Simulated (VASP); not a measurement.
A run of VASP 6.6.1:

The input INCAR:

```
SYSTEM = NaSe
PREC = Accurate
ENCUT = 450
EDIFF = 1E-6
ISMEAR = 0
SIGMA = 0.02
LREAL = .FALSE.
LASPH = .TRUE.
NELM = 80
ALGO = Fast
ISIF = 2
LWAVE = .FALSE.
LCHARG = .TRUE.
GGA = PE
LELF = .TRUE.
LVHAR = .TRUE.
NBANDS = 14
```

The input KPOINTS:

```
Automatic mesh
0
G
  5 5 5
  0 0 0
```

POSCAR

```
NaSe
1.0
    0.0000000000      2.9932610000      2.9932610000
    2.9932610000      0.0000000000      2.9932610000
    2.9932610000      2.9932610000      0.0000000000
Se Na
1 1
Direct
    0.5000000000      0.5000000000      0.5000000000
    0.0000000000      0.0000000000      0.0000000000
```

Potentials or basis: VASP PAW PBE potentials, release 64 (Se_GW, Na_sv_GW).

The run is started by

```sh
$ cat potpaw_PBE.64/Se_GW/POTCAR potpaw_PBE.64/Na_sv_GW/POTCAR > POTCAR
$ mpirun -np 1 vasp_std > vasp.out
```

Hardware: 1 thread of Intel(R) Xeon(R) 6975P-C (Granite Rapids) (shared host).

Task: Estimate the wall time of this run.

Result: Wall time 6.8 s on 1 thread of Intel(R) Xeon(R) 6975P-C (Granite Rapids), with other jobs on the host, peak memory 0.15 GiB. Counts: scf iterations 13, k points 10.
